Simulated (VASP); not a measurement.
# LiF in VASP: notebook, part 2 of 2

VASP 6.6.1. The steps go on from the part before.

## Step 3: Single point, PBE, collinear spin

The input, INCAR:

```
SYSTEM = LiF
PREC = Accurate
ENCUT = 520
EDIFF = 1E-7
ISMEAR = -1
SIGMA = 0.01
LREAL = Auto
LASPH = .TRUE.
NELM = 150
ALGO = Normal
ISIF = 2
LWAVE = .FALSE.
LCHARG = .FALSE.
ISPIN = 2
MAGMOM = 0 0 0 0 0 0 0 0 0 0 0 0 0 0 0 0 0.07 0.07 0.07 0.07 0.07 0.07 0.07 0.07 0.07 0.07 0.06 0.07 0.07 0.07 0.07 0.07
LORBIT = 11
NUPDOWN = 1.0
GGA = PE
NBANDS = 106
NELECT = 159.0
```

The input, KPOINTS:

```
Automatic mesh
0
Gamma
  1 1 1
  0.25 0.25 0.25
```

The input, POSCAR:

```
LiF
1.0
   -4.0671287600      4.0671287600      4.0671287600
    4.0671287600     -4.0671287600      4.0671287600
    4.0671287600      4.0671287600     -4.0671287600
Li F
16 16
Direct
   -0.0000292590      0.0001214616      0.0001091679
   -0.0001545316      0.2499375014      0.7499540044
    0.0000265544      0.4998130426      0.4997904222
   -0.0001604326      0.7498883561      0.2499109470
    0.2499754889     -0.0000831053      0.7500265371
    0.2500327774      0.2501055560      0.4998757403
    0.2500874843      0.4999074581      0.2501949311
    0.2499714319      0.7499998599     -0.0000558133
    0.5000494501      0.0000764667      0.4999889652
    0.4999622879      0.2502480398      0.2502827080
    0.5001614456      0.5001234581      0.0001009312
    0.5000236334      0.7498111518      0.7497844745
    0.7498341410     -0.0001043734      0.2499063983
    0.7498732349      0.2499290187     -0.0000709346
    0.7500521080      0.5000841183      0.7499828946
    0.7501621365      0.7501196003      0.5001135002
   -0.0000640501     -0.0000671235      0.5000329766
    0.0003812272      0.2501960376      0.2502165680
   -0.0000308571      0.5000489584     -0.0000400774
   -0.0000783108      0.7499677733      0.7499686339
    0.2500619135      0.0001344929      0.2501211690
    0.2500187626      0.2500573648      0.0000137689
    0.2499920853      0.4999699100      0.7500264142
    0.2499989698      0.7500042856      0.4999578622
    0.5000844871      0.0000320865      0.0000259397
    0.5000222811      0.2499888890      0.7500647705
    0.4995579486      0.4996921956      0.4997559999
    0.5000419510      0.7500668604      0.2499897495
    0.7499870744     -0.0000170882      0.7499950653
    0.7499960488      0.2500061001      0.4999892111
    0.7500202674      0.5000210517      0.2499999533
    0.7499988764      0.7500061296      0.0000089744
```

Potentials or basis: VASP PAW PBE potentials, release 64 (Li_sv, F).

The run is started by

```console
cat potpaw_PBE.64/Li_sv/POTCAR potpaw_PBE.64/F/POTCAR > POTCAR
mpirun -np 1 vasp_std > vasp.out
```

Wall time 4.9 min (1 thread of Intel Xeon 6975P-C (Granite Rapids), shared host); peak memory 0.5 GiB.

Results (log left out):

- Free energy: -152.9791 eV
- Largest force: 0.012 eV/Å
- Net moment: 1.00 μB per cell
- Site moments: Li -0.00; F +0.06 μB
- Valence electrons inside the program's atomic spheres: Li 2.06; F 6.11

Forces on the atoms (eV/Å):
```
Li  -0.005  0.002  0.000
Li   0.000  0.001  0.002
Li   0.007  0.000 -0.002
Li   0.000  0.001  0.003
Li   0.000  0.000  0.001
Li   0.001  0.003 -0.003
Li   0.000 -0.003  0.003
Li   0.001  0.001  0.000
Li  -0.001  0.001 -0.006
Li  -0.003  0.000  0.001
Li  -0.002 -0.004 -0.005
Li   0.001  0.000  0.000
Li   0.000  0.001  0.003
Li   0.000  0.002  0.001
Li   0.000 -0.001  0.000
Li   0.000 -0.001 -0.002
F    0.000 -0.001  0.002
F    0.000 -0.009 -0.008
F    0.000  0.001 -0.001
F    0.000  0.000  0.001
F   -0.003 -0.001 -0.001
F   -0.001  0.000 -0.001
F    0.001 -0.001  0.001
F    0.001  0.001  0.000
F    0.000 -0.001 -0.001
F    0.000  0.000  0.002
F    0.003  0.007  0.010
F    0.000  0.001 -0.001
F    0.000  0.001  0.000
F    0.000  0.000  0.001
F    0.000  0.001 -0.001
F    0.000 -0.001  0.001
```

Caveat: the k points lie up to 1.09 Å⁻¹ apart; the cell carries a net charge on a neutralising background, which shifts energy and pressure; the cell is charged against a uniform background, so pressure and absolute levels hang on convention; the cutoff is under 1.25 times the usual one of these potentials, so pressure, stress and relaxed cells hold a basis-set (Pulay) error; the total moment is fixed, so each spin has its own Fermi level.

## Step 4: Single point, PBE, collinear spin

The input, INCAR:

```
ALGO = Normal
EDIFF = 1E-7
ENCUT = 520
GGA = PE
ISIF = 2
ISMEAR = -1
ISPIN = 2
LASPH = T
LCHARG = F
LORBIT = 11
LREAL = Auto
LWAVE = F
MAGMOM = 0 0 0 0 0 0 0 0 0 0 0 0 0 0 0 0 0.07 0.07 0.07 0.07 0.07 0.07 0.07 0.07 0.07 0.07 0.06 0.07 0.07 0.07 0.07 0.07
NBANDS = 106
NELECT = 159.0
NELM = 150
NUPDOWN = 1.0
PREC = Accurate
SIGMA = 0.01
```

KPOINTS is that of step 3.

The input, POSCAR:

```
LiF
1.0
   -4.0671287600      4.0671287600      4.0671287600
    4.0671287600     -4.0671287600      4.0671287600
    4.0671287600      4.0671287600     -4.0671287600
Li F
16 16
Direct
    0.0000147524      0.0000008606      0.0000419215
   -0.0001268708      0.2499646704      0.7499955571
    0.0000458554      0.4999449538      0.4998976231
   -0.0001390416      0.7498662275      0.2499092259
    0.2499485657     -0.0001124872      0.7499916231
    0.2500630199      0.2500765429      0.4998781991
    0.2501725566      0.4999439703      0.2502533261
    0.2499404518      0.7499406043     -0.0000599932
    0.4999120067      0.0000580262      0.4998807808
    0.4999268821      0.2501716961      0.2502388196
    0.5001358747      0.5001519795      0.0001046193
    0.5000494501      0.7499460135      0.7498905690
    0.7498543026     -0.0001267479      0.2499115617
    0.7499323675      0.2499588924     -0.0000620831
    0.7499129435      0.5000616209      0.7498760624
    0.7501331234      0.7501515639      0.5001184177
   -0.0000741309     -0.0000567968      0.5000374023
    0.0002550940      0.2501370279      0.2501759989
   -0.0000076221      0.5000714558     -0.0000046716
   -0.0000550757      0.7499848616      0.7499843698
    0.2501214149      0.0002629619      0.2501699749
    0.2500348673      0.2500445794      0.0000193011
    0.2499816357      0.5000045782      0.7500513704
    0.2499954046      0.7500092031      0.4999781467
    0.5000626044      0.0000093432     -0.0000049175
    0.4999855230      0.2499988469      0.7500446089
    0.4996184335      0.4996340465      0.4997595650
    0.5000249857      0.7500508786      0.2499983551
    0.7499717073     -0.0000376187      0.7499862139
    0.7499895332      0.2500104029      0.4999727375
    0.7500380932      0.5000386317      0.2499960193
    0.7499954341      0.7500104324      0.0000122937
```

Potentials or basis: VASP PAW PBE potentials, release 64 (Li_sv, F).

The run is started by

```console
cat potpaw_PBE.64/Li_sv/POTCAR potpaw_PBE.64/F/POTCAR > POTCAR
mpirun -np 1 vasp_std > vasp.out
```

OUTCAR:

```text
EDIFF = 1E-7
   ENCUT = 520
   GGA = PE
   ISIF = 2
   ISMEAR = -1
   ISPIN = 2
   LASPH = T
   LORBIT = 11
   LREAL = Auto
   NELECT = 159.0
   NELM = 150
   NUPDOWN = 1.0
   PREC = Accurate

 ion  position               nearest neighbor table
   1  0.000  0.000  0.000-  21 2.03  32 2.03  20 2.03  18 2.03  29 2.03  22 2.03
   2  1.000  0.250  0.750-  29 2.03  30 2.03  19 2.03  17 2.03  23 2.03  22 2.03
   3  0.000  0.500  0.500-  18 2.03  24 2.03  31 2.03  23 2.03  30 2.03  20 2.03
   4  1.000  0.750  0.250-  31 2.03  19 2.03  32 2.03  24 2.03  17 2.03  21 2.04
   5  0.250  1.000  0.750-  20 2.03  24 2.03  25 2.03  17 2.03  26 2.03  22 2.03
   6  0.250  0.250  0.500-  27 2.03  18 2.03  21 2.03  26 2.03  23 2.03  17 2.04
[... 24 lines left out ...]
  31  0.750  0.500  0.250-   4 2.03  11 2.03   3 2.03  14 2.03  16 2.03  10 2.03
  32  0.750  0.750  0.000-  11 2.03  13 2.03   4 2.03   1 2.03  15 2.03  12 2.03

  LATTYP: Found a body centered cubic cell.
 ALAT       =     8.1342575200

  Lattice vectors:

 A1 = (  -4.0671287600,   4.0671287600,   4.0671287600)
 A2 = (   4.0671287600,  -4.0671287600,   4.0671287600)
[... 435 lines left out ...]
  external PRESSURE =     -39.0070613 kB  Pullay stress =       0.0000000 kB

 VOLUME and BASIS-vectors are now :
 -----------------------------------------------------------------------------
  energy-cutoff  :      520.00
  volume of cell :      269.11
      direct lattice vectors                 reciprocal lattice vectors
    -4.067128760  4.067128760  4.067128760     0.000000000  0.122936850  0.122936850
     4.067128760 -4.067128760  4.067128760     0.122936850  0.000000000  0.122936850
     4.067128760  4.067128760 -4.067128760     0.122936850  0.122936850  0.000000000

 POSITION                                       TOTAL-FORCE (eV/Angst)
 -----------------------------------------------------------------------------------
      0.00011      0.00023     -0.00011        -0.000851     -0.002537      0.001658
      0.00035      6.10030      2.03292        -0.000208      0.000704      0.001768
      4.06630     -0.00001      0.00038         0.005357      0.000346     -0.003122
     -0.00035      2.03317      6.09995         0.000580      0.000703      0.002549
      6.10041      0.00021      2.03293         0.000788     -0.000254      0.001706
      2.03312      2.03301      0.00106         0.001559      0.001527     -0.003367
[... 24 lines left out ...]
     -0.00001      2.03355      4.06746         0.000724      0.000572     -0.000937
      0.00011     -0.00001      6.10067        -0.000846     -0.000863      0.001230
 -----------------------------------------------------------------------------------
    total drift:                                0.000953     -0.002215     -0.006074

  FREE ENERGIE OF THE ION-ELECTRON SYSTEM (eV)
  ---------------------------------------------------
  free  energy   TOTEN  =      -152.9790925878 eV

  energy  without entropy=     -152.9489558347  energy(sigma->0) =     -152.96402421

 total charge

# of ion       s       p       d       tot
------------------------------------------
    1        2.013   0.043   0.000   2.057
    2        2.013   0.043   0.000   2.057
    3        2.013   0.043   0.000   2.057
    4        2.013   0.043   0.000   2.057
    5        2.013   0.043   0.000   2.057
    6        2.013   0.044   0.000   2.057
[... 24 lines left out ...]
   31        1.731   4.376   0.000   6.107
   32        1.731   4.376   0.000   6.107
--------------------------------------------------
tot         59.906  70.713   0.000 130.619

 magnetization (x)

# of ion       s       p       d       tot
------------------------------------------
    1       -0.000  -0.000   0.000  -0.000
    2       -0.000  -0.000   0.000  -0.000
    3       -0.000  -0.000   0.000  -0.000
    4       -0.000  -0.000   0.000  -0.000
    5       -0.000  -0.000   0.000  -0.000
    6       -0.000  -0.000   0.000  -0.000
[... 24 lines left out ...]
   31        0.000   0.057   0.000   0.057
   32        0.000   0.056   0.000   0.056
--------------------------------------------------
tot          0.002   0.901   0.000   0.903
```

OSZICAR:

```text
N       E                     dE             d eps       ncg     rms          rms(c)
DAV:   1     0.160545570721E+04    0.16055E+04   -0.78967E+04   424   0.167E+03
DAV:   2     0.870163594562E+01   -0.15968E+04   -0.15126E+04   456   0.472E+02
[... 35 lines left out ...]
DAV:  38    -0.152979087963E+03   -0.37267E-05   -0.16397E-06   400   0.535E-03    0.326E-02
DAV:  39    -0.152979092030E+03   -0.40672E-05   -0.63973E-06   440   0.106E-02    0.220E-02
DAV:  40    -0.152979092859E+03   -0.82909E-06   -0.12229E-05   456   0.125E-02    0.868E-03
DAV:  41    -0.152979092718E+03    0.14118E-06   -0.28843E-06   448   0.641E-03    0.811E-03
DAV:  42    -0.152979092570E+03    0.14833E-06   -0.17658E-06   416   0.450E-03    0.390E-03
DAV:  43    -0.152979092588E+03   -0.18203E-07   -0.24706E-07   296   0.186E-03
   1 F= -.15297909E+03 E0= -.15296402E+03  d E =-.301368E-01  mag=     1.0000
```

stdout:

```text
POSCAR found type information on POSCAR LiF
 POSCAR found :  2 types and      32 ions
 scaLAPACK will be used
 LDA part: xc-table for (Slater+PW92), standard interpolation
 POSCAR, INCAR and KPOINTS ok, starting setup
 FFT: planning ... GRIDC
 FFT: planning ... GRID_SOFT
 FFT: planning ... GRID
 WAVECAR not read
 entering main loop
 the old and the new charge density differ
 old charge density:   160.00000 new  159.00003
    0.165E+01
```

Wall time 4.4 min (1 thread of Intel Xeon 6975P-C (Granite Rapids), shared host); peak memory 0.52 GiB.

Results:

```yaml
Free_energy: -152.9791 eV
Largest_force: 0.012 eV/Å
Net_moment: 1.00 μB per cell
Site_moments: Li -0.00; F +0.06 μB
Valence_electrons_inside_the_program's_atomic_spheres: Li 2.06; F 6.11
```

Forces on the atoms (eV/Å):
```
Li  -0.001 -0.003  0.002
Li   0.000  0.001  0.002
Li   0.005  0.000 -0.003
Li   0.001  0.001  0.003
Li   0.001  0.000  0.002
Li   0.002  0.002 -0.003
Li   0.000 -0.003  0.002
Li   0.001  0.000  0.000
Li  -0.001  0.006 -0.003
Li  -0.003  0.000  0.002
Li  -0.003 -0.003 -0.005
Li   0.000  0.000  0.000
Li   0.001  0.001  0.003
Li   0.000  0.001  0.000
Li   0.000  0.000  0.000
Li  -0.001 -0.001 -0.002
F   -0.001 -0.001  0.002
F   -0.001 -0.006 -0.004
F    0.000  0.001 -0.001
F    0.000  0.000  0.000
F   -0.006 -0.001 -0.004
F    0.000 -0.001 -0.001
F    0.000  0.000  0.001
F    0.000  0.001  0.000
F    0.001  0.000 -0.001
F    0.000  0.000  0.001
F    0.005  0.005  0.010
F    0.001  0.001 -0.001
F    0.000  0.000  0.000
F    0.001  0.000  0.000
F    0.001  0.001 -0.001
F   -0.001 -0.001  0.001
```

Caveat: the k points lie up to 1.09 Å⁻¹ apart; the cell carries a net charge on a neutralising background, which shifts energy and pressure; the cell is charged against a uniform background, so pressure and absolute levels hang on convention; the cutoff is under 1.25 times the usual one of these potentials, so pressure, stress and relaxed cells hold a basis-set (Pulay) error; the total moment is fixed, so each spin has its own Fermi level.

## Step 5: Single point, PBE, collinear spin

The input, INCAR:

```
  PREC = Accurate
  ENCUT = 520
  EDIFF = 1E-6
  ISMEAR = -1
  SIGMA = 0.01
  LREAL = Auto
  LASPH = True
  NELM = 150
  ALGO = Normal
  ISIF = 2
  LWAVE = False
  LCHARG = False
  ISPIN = 2
  MAGMOM = 0 0 0 0 0 0 0 0 0 0 0 0 0 0 0 0 0.07 0.07 0.07 0.07 0.07 0.07 0.07 0.07 0.07 0.07 0.06 0.07 0.07 0.07 0.07 0.07
  LORBIT = 11
  NUPDOWN = 1.0
  GGA = PE
  NBANDS = 106
  NELECT = 159.0
```

KPOINTS is that of step 4.

The input, POSCAR:

```
LiF
1.0
   -4.0671287600      4.0671287600      4.0671287600
    4.0671287600     -4.0671287600      4.0671287600
    4.0671287600      4.0671287600     -4.0671287600
Li F
16 16
Direct
    0.0001367058     -0.0000354058      0.0001246580
   -0.0001017917      0.2499890119      0.7500321922
    0.0000628207      0.5000742834      0.5000001524
   -0.0001199864      0.7498413943      0.2499027102
    0.2499190608     -0.0001446967      0.7499520374
    0.2500908036      0.2500450711      0.4998759862
    0.2502549243      0.4999776550      0.2503066807
    0.2499068901      0.7498786441     -0.0000689676
    0.4997719816      0.0000366352      0.4997678018
    0.4998887717      0.2500925247      0.2501901366
    0.5001078451      0.5001777962      0.0001036358
    0.5000726852      0.7500781706      0.7499918690
    0.7498718826     -0.0001517041      0.2499120534
    0.7499891643      0.2499861844     -0.0000579033
    0.7497713202      0.5000364188      0.7497643128
    0.7501016516      0.7501808229      0.5001186636
   -0.0000866705     -0.0000490518      0.5000370335
    0.0001263791      0.2500751906      0.2501305122
    0.0000129084      0.5000912486      0.0000258167
   -0.0000344223      0.7499991222      0.7499951883
    0.2501782117      0.0003886034      0.2502139863
    0.2500485133      0.2500289664      0.0000200387
    0.2499686044      0.5000364188      0.7500714091
    0.2499891348      0.7500111700      0.4999935139
    0.5000381399     -0.0000159818     -0.0000406921
    0.4999463061      0.2500061001      0.7500195297
    0.4996762138      0.4995731928      0.4997582127
    0.5000055617      0.7500320693      0.2500021661
    0.7499537585     -0.0000609767      0.7499724449
    0.7499804358      0.2500118782      0.4999513465
    0.7500533374      0.5000535070      0.2499872908
    0.7499891643      0.7500117847      0.0000105726
```

The run is started by

```console
cat potpaw_PBE.64/Li_sv/POTCAR potpaw_PBE.64/F/POTCAR > POTCAR
mpirun -np 1 vasp_std > vasp.out
```

It took 4.2 min on 1 thread of Intel Xeon 6975P-C (Granite Rapids), shared host; peak memory 0.52 GiB.

The run converged. Its results:

- Free energy: -152.9791 eV
- Largest force: 0.012 eV/Å
- Net moment: 1.00 μB per cell
- Site moments: Li -0.00; F +0.06 μB
- Valence electrons inside the program's atomic spheres: Li 2.06; F 6.11

Forces on the atoms (eV/Å):
```
Li   0.002 -0.005  0.001
Li   0.000  0.001  0.001
Li   0.000  0.000 -0.006
Li   0.001  0.000  0.003
Li   0.001  0.000  0.002
Li   0.002  0.001 -0.004
Li   0.000 -0.003  0.002
Li   0.002  0.000  0.001
Li  -0.001  0.007 -0.001
Li  -0.003  0.000  0.003
Li  -0.004 -0.002 -0.005
Li  -0.001  0.000 -0.001
Li   0.001  0.000  0.002
Li   0.001  0.000  0.000
Li   0.000  0.002  0.000
Li  -0.001 -0.001 -0.002
F   -0.001  0.000  0.002
F   -0.001 -0.003 -0.001
F   -0.001  0.000 -0.001
F    0.001  0.000  0.000
F   -0.009  0.000 -0.008
F    0.000 -0.001 -0.001
F    0.000  0.000  0.001
F    0.000  0.000  0.001
F    0.001  0.000 -0.001
F    0.000  0.001  0.001
F    0.007  0.002  0.010
F    0.001  0.000 -0.001
F    0.000  0.000  0.001
F    0.001  0.001  0.000
F    0.001  0.000 -0.001
F   -0.001  0.000  0.001
```

Caveat: the k points lie up to 1.09 Å⁻¹ apart; the cell carries a net charge on a neutralising background, which shifts energy and pressure; the cell is charged against a uniform background, so pressure and absolute levels hang on convention; the cutoff is under 1.25 times the usual one of these potentials, so pressure, stress and relaxed cells hold a basis-set (Pulay) error; the total moment is fixed, so each spin has its own Fermi level.

## Step 6: Single point, PBE, collinear spin

The input, INCAR:

```
SYSTEM = LiF
PREC = Accurate ; ENCUT = 520
EDIFF = 1E-6 ; ISMEAR = -1
SIGMA = 0.01 ; LREAL = Auto
LASPH = .True. ; NELM = 150
ALGO = Normal ; ISIF = 2
LWAVE = .False. ; LCHARG = .False.
ISPIN = 2 ; MAGMOM = 0 0 0 0 0 0 0 0 0 0 0 0 0 0 0 0 0.07 0.07 0.07 0.07 0.07 0.07 0.07 0.07 0.07 0.07 0.06 0.07 0.07 0.07 0.07 0.07
LORBIT = 11 ; NUPDOWN = 1.0
GGA = PE ; NELECT = 159.0
NBANDS = 106
```

KPOINTS is that of step 5.

The input, POSCAR:

```
LiF
1.0
   -4.0671287600      4.0671287600      4.0671287600
    4.0671287600     -4.0671287600      4.0671287600
    4.0671287600      4.0671287600     -4.0671287600
Li F
16 16
Direct
    0.0003368470      0.0000126625      0.0003573774
   -0.0000791713      0.2500106488      0.7500639100
    0.0000772043      0.5002007854      0.5000977643
   -0.0001033899      0.7498139793      0.2498914000
    0.2498869743     -0.0001794878      0.7499075343
    0.2501160057      0.2500106488      0.4998687329
    0.2503348333      0.5000086351      0.2503553637
    0.2498708696      0.7498139793     -0.0000828594
    0.4996293749      0.0000126625      0.4996499054
    0.4998482025      0.2500106488      0.2501365361
    0.5000772338      0.5002009083      0.0000978577
    0.5000933386      0.7502073773      0.7500881285
    0.7498870038     -0.0001794878      0.2499075048
    0.7500433795      0.2500106488     -0.0000586409
    0.7496273612      0.5000086351      0.7496478916
    0.7500675981      0.7502073773      0.5001138690
   -0.0001017917     -0.0000441343      0.5000317472
   -0.0000047945      0.2500106488      0.2500801081
    0.0000308571      0.5001083369      0.0000515105
   -0.0000163506      0.7500106783      0.7500012122
    0.2502325498      0.0005115402      0.2502530803
    0.2500595777      0.2500106488      0.0000157359
    0.2499529914      0.5000654319      0.7500865303
    0.2499806522      0.7500106783      0.5000042094
    0.5000112168     -0.0000441343     -0.0000812613
    0.4999046305      0.2500106488      0.7499895332
    0.4997316584      0.4995097573      0.4997521888
    0.4999836789      0.7500106783      0.2500011827
    0.7499333510     -0.0000869164      0.7499538815
    0.7499690027      0.2500106488      0.4999251610
    0.7500659999      0.5000655548      0.2499736448
    0.7499805588      0.7500106783      0.0000043028
```

Potentials or basis: VASP PAW PBE potentials, release 64 (Li_sv, F).

The run is started by

```console
cat potpaw_PBE.64/Li_sv/POTCAR potpaw_PBE.64/F/POTCAR > POTCAR
mpirun -np 1 vasp_std > vasp.out
```

Run time: 2.9 min. Hardware: 1 thread of Intel Xeon 6975P-C (Granite Rapids), shared host; peak memory 0.5 GiB.

It converged, with:

```
Free energy                                           : -152.9790 eV
Largest force                                         : 0.015 eV/Å
Net moment                                            : 1.00 μB per cell
Site moments                                          : Li -0.00; F +0.06 μB
Valence electrons inside the program's atomic spheres : Li 2.06; F 6.11
```

Forces on the atoms (eV/Å):
```
Li  -0.001 -0.008 -0.001
Li   0.000  0.000  0.000
Li  -0.005  0.000 -0.005
Li   0.001  0.000  0.002
Li   0.002  0.000  0.002
Li   0.004  0.000 -0.003
Li   0.001 -0.003  0.001
Li   0.002  0.000  0.001
Li  -0.001  0.008 -0.001
Li  -0.003  0.000  0.004
Li  -0.005  0.000 -0.005
Li  -0.003  0.000  0.000
Li   0.002  0.000  0.002
Li   0.000  0.000  0.000
Li   0.001  0.003  0.001
Li   0.000  0.000 -0.003
F   -0.001  0.000  0.002
F   -0.001 -0.001  0.001
F   -0.001  0.000 -0.001
F    0.001  0.000 -0.001
F   -0.011  0.000 -0.011
F    0.001 -0.001 -0.001
F   -0.001  0.000  0.002
F   -0.001  0.000  0.001
F    0.002  0.000 -0.001
F   -0.001  0.001  0.001
F    0.010  0.000  0.010
F    0.001  0.000 -0.001
F    0.001  0.000  0.001
F    0.001  0.001 -0.001
F    0.002  0.000 -0.001
F   -0.001  0.000  0.001
```

Caveat: the k points lie up to 1.09 Å⁻¹ apart; the cell carries a net charge on a neutralising background, which shifts energy and pressure; the cell is charged against a uniform background, so pressure and absolute levels hang on convention; the cutoff is under 1.25 times the usual one of these potentials, so pressure, stress and relaxed cells hold a basis-set (Pulay) error; the total moment is fixed, so each spin has its own Fermi level.
